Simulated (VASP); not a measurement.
# CoB2W2 (Immm) in VASP: further runs

The runs below take CoB2W2 through single point, relaxation of shape and atoms at fixed volume, with PBEsol.

Everything below comes from runs of VASP 6.6.1. Logs are shortened: lines on timing, memory, paths and dates and some standing lists are left out, and cuts for length are marked.

### 1 The cell of the first run

Symmetry: Immm, No. 71, orthorhombic system. The conventional cell has a = 3.031 Å, b = 4.336 Å, c = 6.753 Å, α = 90.00°, β = 90.00°, γ = 90.00°. Co (site symmetry mmm) has 4 B at 1.98 Å and 8 W at 2.51 to 2.56 Å within 2.6 Å. Within 2.4 Å of B (site symmetry m2m) lie 1 B at 1.80 Å and 2 Co at 1.98 Å and 6 W at 2.23 to 2.37 Å. W (site symmetry mm2) has 6 B at 2.23 to 2.37 Å and 4 Co at 2.51 to 2.56 Å and 7 W at 2.72 to 3.03 Å within 3.1 Å.

### 2 Single point, PBEsol (8.87 Å³/atom)

The input, INCAR:

```
SYSTEM = CoB2W2
PREC = Accurate
ENCUT = 520
EDIFF = 1E-7
ISMEAR = 0
SIGMA = 0.1
LREAL = .False.
LASPH = .True.
NELM = 60
ALGO = Fast
ISIF = 2
LWAVE = .False.
LCHARG = .False.
GGA = PS
NBANDS = 30
```

The input, KPOINTS:

```
regular mesh
0
Gamma
  14 14 14
  0 0 0
```

The input, POSCAR:

```
CoB2W2
1.0
   -1.5156426234      2.1677760503      3.3764179363
    1.5156426234     -2.1677760503      3.3764179363
    1.5156426234      2.1677760503     -3.3764179363
Co B W
1 2 2
Direct
    0.0000000000      0.0000000000      0.0000000000
    0.7077500163      0.5000000000      0.2077500163
    0.2922499837      0.5000000000      0.7922499837
    0.2971133975      0.7971133975      0.5000000000
    0.7028866025      0.2028866025      0.5000000000
```

Potentials or basis: VASP PAW PBE potentials, release 64 (Co, B, W_sv).

Launch:

```bash
> cat potpaw_PBE.64/Co/POTCAR potpaw_PBE.64/B/POTCAR potpaw_PBE.64/W_sv/POTCAR > POTCAR
> mpirun -np 1 vasp_std > vasp.out
```

OUTCAR:

```text
SYSTEM = CoB2W2
   PREC = Accurate
   ENCUT = 520
   EDIFF = 1E-7
   ISMEAR = 0
   LREAL = .False.
   LASPH = .True.
   NELM = 60
   ISIF = 2
   GGA = PS

 ion  position               nearest neighbor table
   1  0.000  0.000  0.000-   3 1.98   2 1.98   3 1.98   2 1.98   4 2.51   4 2.51   5 2.51   5 2.51
                             5 2.56   4 2.56   5 2.56   4 2.56
   2  0.708  0.500  0.208-   3 1.80   1 1.98   1 1.98   4 2.23   5 2.23   5 2.23   4 2.23   4 2.37
                             5 2.37
   3  0.292  0.500  0.792-   2 1.80   1 1.98   1 1.98   5 2.23   4 2.23   4 2.23   5 2.23   5 2.37
                             4 2.37
   4  0.297  0.797  0.500-   3 2.23   2 2.23   3 2.23   2 2.23   2 2.37   3 2.37   1 2.51   1 2.51
                             1 2.56   1 2.56   5 2.72   5 2.72   5 2.72   5 2.72   5 2.74
   5  0.703  0.203  0.500-   2 2.23   3 2.23   2 2.23   3 2.23   3 2.37   2 2.37   1 2.51   1 2.51
                             1 2.56   1 2.56   4 2.72   4 2.72   4 2.72   4 2.72   4 2.74

  LATTYP: Found a body centered orthorhombic cell.
 ALAT       =     3.0312852468
 B/A-ratio  =     1.4302685982
 C/A-ratio  =     2.2277137659

  Lattice vectors:

 A1 = (  -1.5156426234,   2.1677760503,   3.3764179363)
 A2 = (   1.5156426234,  -2.1677760503,   3.3764179363)
 A3 = (   1.5156426234,   2.1677760503,  -3.3764179363)

Analysis of symmetry for initial positions (statically):
=====================================================================
 Subroutine PRICEL returns:
 Original cell was already a primitive cell.

 Routine SETGRP: Setting up the symmetry group for a
 body centered orthorhombic supercell.

 Subroutine GETGRP returns: Found  8 space group operations
 (whereof  8 operations were pure point group operations)
 out of a pool of  8 trial point group operations.

The static configuration has the point symmetry D_2h.

Analysis of symmetry for dynamics (positions and initial velocities):
=====================================================================
 Subroutine PRICEL returns:
 Original cell was already a primitive cell.

 Routine SETGRP: Setting up the symmetry group for a
 body centered orthorhombic supercell.

 Subroutine GETGRP returns: Found  8 space group operations
 (whereof  8 operations were pure point group operations)
 out of a pool of  8 trial point group operations.

The dynamic configuration has the point symmetry D_2h.

 Subroutine INISYM returns: Found  8 space group operations
 (whereof  8 operations are pure point group operations),
 and found     1 'primitive' translations

----------------------------------------------------------------------------------------

                                     Primitive cell

  volume of cell :      44.3739

  direct lattice vectors                    reciprocal lattice vectors
    -1.515642623  2.167776050  3.376417936     0.000000000  0.230651132  0.148085933
     1.515642623 -2.167776050  3.376417936     0.329893071  0.000000000  0.148085933
     1.515642623  2.167776050 -3.376417936     0.329893071  0.230651132  0.000000000

  length of vectors
     4.289128542  4.289128542  4.289128542     0.274097406  0.361605976  0.402528736

  position of ions in fractional coordinates (direct lattice)
     0.000000000  0.000000000  0.000000000
     0.707750016  0.500000000  0.207750016
     0.292249984  0.500000000  0.792249984
     0.297113397  0.797113397  0.500000000
     0.702886603  0.202886603  0.500000000

  ion indices of the primitive-cell ions
   primitive index   ion index
                 1           1
                 2           2
                 3           3
                 4           4
                 5           5

----------------------------------------------------------------------------------------

 KPOINTS: regular mesh

Automatic generation of k-mesh.
 Grid dimensions read from file:
 generate k-points for:   14   14   14

 Generating k-lattice:

  Cartesian coordinates                     Fractional coordinates (reciprocal lattice)
     0.000000000  0.016475081  0.010577567     0.071428571  0.000000000  0.000000000
     0.023563791  0.000000000  0.010577567     0.000000000  0.071428571  0.000000000
     0.023563791  0.016475081  0.000000000     0.000000000  0.000000000  0.071428571

  Length of vectors
     0.019578386  0.025828998  0.028752053

  Shift w.r.t. Gamma in fractional coordinates (k-lattice)
     0.000000000  0.000000000  0.000000000

 Subroutine IBZKPT returns following result:
 ===========================================

 Found    428 irreducible k-points:

 Following reciprocal coordinates:
            Coordinates               Weight
  0.000000  0.000000  0.000000      1.000000
  0.071429  0.000000 -0.000000      4.000000
  0.142857 -0.000000  0.000000      4.000000
  0.214286  0.000000 -0.000000      4.000000
  0.285714  0.000000 -0.000000      4.000000
  0.357143  0.000000 -0.000000      4.000000
[... 16 lines left out ...]
  0.000000  0.142857  0.000000      4.000000
  0.071429  0.142857 -0.000000      8.000000
 [... further k-points ...]
   k-points           NKPTS =    428   k-points in BZ     NKDIM =    428   number of bands    NBANDS=     30
   number of dos      NEDOS =    301   number of ions     NIONS =      5
   total plane-waves  NPLWV =  32768
   dimension x,y,z NGX =    32 NGY =   32 NGZ =   32
   dimension x,y,z NGXF=    64 NGYF=   64 NGZF=   64
   ions per type =               1   2   2
   NGX,Y,Z   is equivalent  to a cutoff of  12.40, 12.40, 12.40 a.u.
   NGXF,Y,Z  is equivalent  to a cutoff of  24.81, 24.81, 24.81 a.u.
 SYSTEM =  CoB2W2
   PREC   = accura    normal or accurate (medium, high low for compatibility)
   ISTART =      0    job   : 0-new  1-cont  2-samecut
   ICHARG =      2    charge: 1-file 2-atom 10-const
   ISPIN  =      1    spin polarized calculation?
   LNONCOLLINEAR =      F non collinear calculations
   LSORBIT =      F    spin-orbit coupling
   LASPH  =      T    aspherical Exc in radial PAW
   ENCUT  =  520.0 eV  38.22 Ry    6.18 a.u.   7.97  7.97  7.97*2*pi/ulx,y,z
   NELM   =     60;   NELMIN=  2; NELMDL= -5     # of ELM steps
   EDIFF  = 0.1E-06   stopping-criterion for ELM
   LREAL  =      F    real-space projection
   EDIFFG = 0.1E-05   stopping-criterion for IOM
   NSW    =      0    number of steps for IOM
   IBRION =     -1    ionic relax: 0-MD 1-quasi-New 2-CG
   NFREE  =      0    steps in history (QN), initial steepest desc. (CG)
   ISIF   =      2    stress and relaxation
   ISYM   =      2    0-nonsym 1-usesym 2-fastsym
   POTIM  = 0.5000    time-step for ionic-motion
   TEBEG  =    0.0;   TEEND  =   0.0 temperature during run
   PSTRESS=    0.0 pullay stress
   NELECT =      43.0000    total number of electrons
   NUPDOWN=      -1.0000    fix difference up-down
   EMIN   =  10.00;   EMAX   =-10.00  energy-range for DOS
   EFERMI =   0.00;   METHOD = LEGACY
   ISMEAR =     0;   SIGMA  =   0.10  broadening in eV -4-tet -1-fermi 0-gaus
   EFERMI_NEDOS =   21; number of points for ismear=-14 and -15
   IALGO  =     68    algorithm
   IMIX   =      4    mixing-type and parameters
     AMIX     =   0.40;   BMIX     =  1.00
     AMIX_MAG =   1.60;   BMIX_MAG =  1.00
  volume/ion in A,a.u.               =       8.87        59.89
  Fermi-wavevector in a.u.,A,eV,Ry     =   1.620025  3.061404 35.708253  2.624483
  Thomas-Fermi vector in A             =   2.714031
   LORBIT       =      0    0 simple, 1 ext, 2 COOP (PROOUT), +10 PAW based schemes
   GGA     = PS    functional components
   LHFCALC =     F    Hartree Fock is set to
   AEXX    =    0.0000 exact exchange contribution
   IVDW    =     0    specifies the selected vdW correction
   LEPSILON=     F    determine dielectric tensor
   LRPA    =     F    only Hartree local field effects (RPA)
 non-spin polarized calculation
 RMM-DIIS sequential band-by-band and
 Gauss-broadening in eV      SIGMA  =   0.10
  energy-cutoff  :      520.00
  volume of cell :       44.37
 maximum number of plane-waves:      1217
   NGX = 15   NGY = 15   NGZ = 15

 number of electron      43.0000001 magnetization

 Free energy of the ion-electron system (eV)
  ---------------------------------------------------
  ext. energy  EPLUGINS =         0.00000000
  ---------------------------------------------------
  free energy    TOTEN  =       -51.00838459 eV

  energy without entropy =      -50.99731522  energy(sigma->0) =      -51.00284991

 E-fermi :  13.7190     XC(G=0): -14.7116

 val. band max:       13.7186735991   @ k =  -0.4286  -0.4286   0.2143
 cond. band min:      13.7287457470   @ k =   0.2857   0.2143   0.0714
 fundamental gap:      0.0100721479
 Fermi energy:        13.7189627638

 k-point     1 :       0.0000    0.0000    0.0000
  band No.  band energies     occupation
      1     -60.3820      2.00000
      2     -60.2138      2.00000
      3     -25.2419      2.00000
      4     -24.9992      2.00000
      5     -24.6953      2.00000
      6     -24.6041      2.00000
[... 22 lines left out ...]
     29      21.4262      0.00000
     30      22.3102      0.00000

 k-point     2 :       0.0714    0.0000   -0.0000
  band No.  band energies     occupation
      1     -60.3799      2.00000
      2     -60.2159      2.00000
      3     -25.2316      2.00000
      4     -25.0044      2.00000
      5     -24.6906      2.00000
      6     -24.5988      2.00000
[... 22 lines left out ...]
     29      21.4537      0.00000
     30      21.9224      0.00000

 k-point     3 :       0.1429   -0.0000    0.0000
  band No.  band energies     occupation
      1     -60.3740      2.00000
      2     -60.2219      2.00000
      3     -25.2026      2.00000
      4     -25.0166      2.00000
      5     -24.6769      2.00000
      6     -24.5850      2.00000
[... 682 lines left out ...]
     29      21.0625      0.00000
     30      22.4352      0.00000

 k-point    24 :       0.0714    0.1429   -0.0000
  band No.  band energies     occupation
      1     -60.3675      2.00000
      2     -60.2217      2.00000
      3     -25.1804      2.00000
      4     -25.0157      2.00000
      5     -24.7677      2.00000
      6     -24.5591      2.00000
[... 22 lines left out ...]
     29      20.9657      0.00000
     30      22.4442      0.00000

 [... further k-points ...]

------------------------ aborting loop because EDIFF is reached ----------------------------------------

  FORCE on cell =-STRESS in cart. coord.  units (eV):
  Direction    XX          YY          ZZ          XY          YZ          ZX
  --------------------------------------------------------------------------------------
  -------------------------------------------------------------------------------------
  Total       16.9918956     17.0180586     16.9360042      0.0000000      0.0000000      0.0000000
  in kB      613.5147380    614.4593883    611.4967047      0.0000000      0.0000000      0.0000000
  external PRESSURE =     613.1569437 kB  Pullay stress =       0.0000000 kB

 VOLUME and BASIS-vectors are now :
 -----------------------------------------------------------------------------
  energy-cutoff  :      520.00
  volume of cell :       44.37
      direct lattice vectors                 reciprocal lattice vectors
    -1.515642623  2.167776050  3.376417936     0.000000000  0.230651132  0.148085933
     1.515642623 -2.167776050  3.376417936     0.329893071  0.000000000  0.148085933
     1.515642623  2.167776050 -3.376417936     0.329893071  0.230651132  0.000000000

 POSITION                                       TOTAL-FORCE (eV/Angst)
 -----------------------------------------------------------------------------------
      0.00000      0.00000      0.00000         0.000000      0.000000     -0.000000
     -0.00000      0.90071      3.37642         0.000000      0.011387     -0.000000
      1.51564      1.26707      0.00000         0.000000     -0.011387     -0.000000
      1.51564      0.00000      2.00636        -0.000000      0.000000     -0.015880
     -0.00000      2.16778      1.37006         0.000000      0.000000      0.015880
 -----------------------------------------------------------------------------------
    total drift:                                0.000000      0.000000     -0.000000

  FREE ENERGIE OF THE ION-ELECTRON SYSTEM (eV)
  ---------------------------------------------------
  free  energy   TOTEN  =       -51.0083845914 eV

  energy  without entropy=      -50.9973152220  energy(sigma->0) =      -51.00284991
```

Run time: 6.2 min. Hardware: 1 thread of Intel Xeon 6975P-C (Granite Rapids), shared host; peak memory 0.61 GiB.

What came out:

| Item | Value |
| --- | --- |
| Free energy | -51.0084 eV |
| Pressure | 61.3 GPa |
| Largest force | 0.016 eV/Å |
| Band gap on the k mesh | zero (an odd number of electrons rules out a gap without spin polarisation) |

Forces in eV/Å, atoms in the order of the input:
```
Co   0.000  0.000  0.000
B    0.000  0.011  0.000
B    0.000 -0.011  0.000
W    0.000  0.000 -0.016
W    0.000  0.000  0.016
```

Levels at points of the mesh, in eV from the Fermi level:
```tsv
k point	band 20	band 21	band 22	band 23	band 24	band 25
(0.00, 0.00, 0.00)	-1.23	-0.88	-0.04	2.69	3.19	3.93
(0.50, 0.00, 0.00)	-1.77	-0.14	0.64	0.79	1.83	1.84
(0.00, 0.50, 0.00)	-1.51	-1.35	-0.31	2.87	2.90	3.77
(0.50, 0.50, 0.00)	-1.45	-1.32	0.71	2.00	2.33	2.63
(0.50, 0.50, 0.50)	-1.12	-0.86	-0.20	0.19	0.42	1.98
```

Caveat: the cell stands under pressure; the PAW data sets were made with another functional, which shifts forces and pressure a little; spin-orbit coupling is left out, which moves the levels of the heavy elements; the run has no spin polarisation.

(Part 1 of 3 ends here.)
